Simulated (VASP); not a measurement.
# MoTe₂: binding between layers

MoTe₂, P6_3/mmc (no. 194), 6 atoms in the cell. TPSS with D4 without three-body term; PAW potentials Te, Mo_sv (PBE set).

## Input

INCAR:
```
  PREC = Accurate
  ENCUT = 520
  EDIFF = 1E-6
  ISMEAR = 0
  SIGMA = 0.02
  LREAL = False
  LASPH = True
  GGA_COMPAT = False
  ALGO = Normal
  NELM = 150
  ISIF = 2
  LWAVE = False
  LCHARG = False
  METAGGA = TPSS
  IVDW = 13
  VDW_S9 = 0.0
  LMIXTAU = True
  KPAR = 4
```

KPOINTS.step1:
```
k-points
0
Gamma
  6 6 3
```

KPOINTS.step4:
```
k-points
0
Gamma
  6 6 2
```

KPOINTS.step11:
```
k-points
0
Gamma
  6 6 1
```

POSCAR.step1:
```
Te2Mo
1.0
    3.5182000000      0.0000000000      0.0000000000
   -1.7591000000      3.0468505756      0.0000000000
    0.0000000000      0.0000000000     13.0736000000
Te Mo
4 2
Direct
    0.6666666670      0.3333333330      0.4050907480
    0.3333333330      0.6666666670      0.9050907480
    0.6666666670      0.3333333330      0.1293297640
    0.3333333330      0.6666666670      0.6293297640
    0.6666666670      0.3333333330      0.7672102560
    0.3333333330      0.6666666670      0.2672102560
```

POSCAR.step2:
```
Te2Mo
1.0
    3.5182000000      0.0000000000      0.0000000000
   -1.7591000000      3.0468505756      0.0000000000
    0.0000000000      0.0000000000     13.3736000000
Te Mo
4 2
Direct
    0.6666666670      0.3333333330      0.3960036490
    0.3333333330      0.6666666670      0.8960036490
    0.6666666670      0.3333333330      0.1264286060
    0.3333333330      0.6666666670      0.6264286060
    0.6666666670      0.3333333330      0.7612161270
    0.3333333330      0.6666666670      0.2612161270
```

POSCAR.step3:
```
Te2Mo
1.0
    3.5182000000      0.0000000000      0.0000000000
   -1.7591000000      3.0468505756      0.0000000000
    0.0000000000      0.0000000000     13.6736000000
Te Mo
4 2
Direct
    0.6666666670      0.3333333330      0.3873152940
    0.3333333330      0.6666666670      0.8873152940
    0.6666666670      0.3333333330      0.1236547510
    0.3333333330      0.6666666670      0.6236547510
    0.6666666670      0.3333333330      0.7554850220
    0.3333333330      0.6666666670      0.2554850220
```

POSCAR.step4:
```
Te2Mo
1.0
    3.5182000000      0.0000000000      0.0000000000
   -1.7591000000      3.0468505756      0.0000000000
    0.0000000000      0.0000000000     13.9736000000
Te Mo
4 2
Direct
    0.6666666670      0.3333333330      0.3790000000
    0.3333333330      0.6666666670      0.8790000000
    0.6666666670      0.3333333330      0.1210000000
    0.3333333330      0.6666666670      0.6210000000
    0.6666666670      0.3333333330      0.7500000000
    0.3333333330      0.6666666670      0.2500000000
```

POSCAR.step5:
```
Te2Mo
1.0
    3.5182000000      0.0000000000      0.0000000000
   -1.7591000000      3.0468505756      0.0000000000
    0.0000000000      0.0000000000     14.2736000000
Te Mo
4 2
Direct
    0.6666666670      0.3333333330      0.3710342450
    0.3333333330      0.6666666670      0.8710342450
    0.6666666670      0.3333333330      0.1184568430
    0.3333333330      0.6666666670      0.6184568430
    0.6666666670      0.3333333330      0.7447455440
    0.3333333330      0.6666666670      0.2447455440
```

POSCAR.step6:
```
Te2Mo
1.0
    3.5182000000      0.0000000000      0.0000000000
   -1.7591000000      3.0468505756      0.0000000000
    0.0000000000      0.0000000000     14.5736000000
Te Mo
4 2
Direct
    0.6666666670      0.3333333330      0.3633964430
    0.3333333330      0.6666666670      0.8633964430
    0.6666666670      0.3333333330      0.1160183890
    0.3333333330      0.6666666670      0.6160183890
    0.6666666670      0.3333333330      0.7397074160
    0.3333333330      0.6666666670      0.2397074160
```

POSCAR.step7:
```
Te2Mo
1.0
    3.5182000000      0.0000000000      0.0000000000
   -1.7591000000      3.0468505756      0.0000000000
    0.0000000000      0.0000000000     14.9736000000
Te Mo
4 2
Direct
    0.6666666670      0.3333333330      0.3536887860
    0.3333333330      0.6666666670      0.8536887860
    0.6666666670      0.3333333330      0.1129191110
    0.3333333330      0.6666666670      0.6129191110
    0.6666666670      0.3333333330      0.7333039480
    0.3333333330      0.6666666670      0.2333039480
```

POSCAR.step8:
```
Te2Mo
1.0
    3.5182000000      0.0000000000      0.0000000000
   -1.7591000000      3.0468505756      0.0000000000
    0.0000000000      0.0000000000     15.5736000000
Te Mo
4 2
Direct
    0.6666666670      0.3333333330      0.3400623110
    0.3333333330      0.6666666670      0.8400623110
    0.6666666670      0.3333333330      0.1085687060
    0.3333333330      0.6666666670      0.6085687060
    0.6666666670      0.3333333330      0.7243155080
    0.3333333330      0.6666666670      0.2243155080
```

POSCAR.step9:
```
Te2Mo
1.0
    3.5182000000      0.0000000000      0.0000000000
   -1.7591000000      3.0468505756      0.0000000000
    0.0000000000      0.0000000000     16.3736000000
Te Mo
4 2
Direct
    0.6666666670      0.3333333330      0.3234471590
    0.3333333330      0.6666666670      0.8234471590
    0.6666666670      0.3333333330      0.1032641330
    0.3333333330      0.6666666670      0.6032641330
    0.6666666670      0.3333333330      0.7133556460
    0.3333333330      0.6666666670      0.2133556460
```

POSCAR.step10:
```
Te2Mo
1.0
    3.5182000000      0.0000000000      0.0000000000
   -1.7591000000      3.0468505756      0.0000000000
    0.0000000000      0.0000000000     19.9736000000
Te Mo
4 2
Direct
    0.6666666670      0.3333333330      0.2651497180
    0.3333333330      0.6666666670      0.7651497180
    0.6666666670      0.3333333330      0.0846520210
    0.3333333330      0.6666666670      0.5846520210
    0.6666666670      0.3333333330      0.6749008690
    0.3333333330      0.6666666670      0.1749008690
```

POSCAR.step11:
```
Te2Mo
1.0
    3.5182000000      0.0000000000      0.0000000000
   -1.7591000000      3.0468505756      0.0000000000
    0.0000000000      0.0000000000     29.9736000000
Te Mo
4 2
Direct
    0.6666666670      0.3333333330      0.1766886330
    0.3333333330      0.6666666670      0.6766886330
    0.6666666670      0.3333333330      0.0564098270
    0.3333333330      0.6666666670      0.5564098270
    0.6666666670      0.3333333330      0.6165492300
    0.3333333330      0.6666666670      0.1165492300
```

Commands (each step's output is kept before the next begins):
```
cat potpaw_PBE.64/Te/POTCAR potpaw_PBE.64/Mo_sv/POTCAR > POTCAR
cp KPOINTS.step1 KPOINTS
cp POSCAR.step1 POSCAR
mpirun -np 4 vasp_std > vasp.out
rm WAVECAR CHG
cp POSCAR.step2 POSCAR
mpirun -np 4 vasp_std > vasp.out
rm WAVECAR CHG
cp POSCAR.step3 POSCAR
mpirun -np 4 vasp_std > vasp.out
rm WAVECAR CHG
cp KPOINTS.step4 KPOINTS
cp POSCAR.step4 POSCAR
mpirun -np 4 vasp_std > vasp.out
rm WAVECAR CHG
cp POSCAR.step5 POSCAR
mpirun -np 4 vasp_std > vasp.out
rm WAVECAR CHG
cp POSCAR.step6 POSCAR
mpirun -np 4 vasp_std > vasp.out
rm WAVECAR CHG
cp POSCAR.step7 POSCAR
mpirun -np 4 vasp_std > vasp.out
rm WAVECAR CHG
cp POSCAR.step8 POSCAR
mpirun -np 4 vasp_std > vasp.out
rm WAVECAR CHG
cp POSCAR.step9 POSCAR
mpirun -np 4 vasp_std > vasp.out
rm WAVECAR CHG
cp POSCAR.step10 POSCAR
mpirun -np 4 vasp_std > vasp.out
rm WAVECAR CHG
cp KPOINTS.step11 KPOINTS
cp POSCAR.step11 POSCAR
mpirun -np 4 vasp_std > vasp.out
```

## Result

- Binding energy, rigid layers (meV/Å²): 62
- Best gap between layers (Å): 3.0

Rigid layers pulled apart:

| Gap (Å) | Energy (meV/Å² a gap) | Dispersion term (eV/cell) |
|---|---|---|
| 2.93 | -61.47 | -5.0917 |
| 3.08 | -61.56 | -4.9775 |
| 3.23 | -59.39 | -4.8686 |
| 3.38 | -55.82 | -4.7647 |
| 3.53 | -51.58 | -4.6659 |
| 3.68 | -47.07 | -4.5721 |
| 3.88 | -41.16 | -4.4549 |
| 4.18 | -33.25 | -4.2963 |
| 4.58 | -24.93 | -4.1188 |
| 6.38 | -7.03 | -3.7234 |
| 11.38 | 0.00 | -3.5759 |

VASP 6.6.1 took 2469 s on 4 cores (Intel Xeon 6975P-C (Granite Rapids)), a shared host.
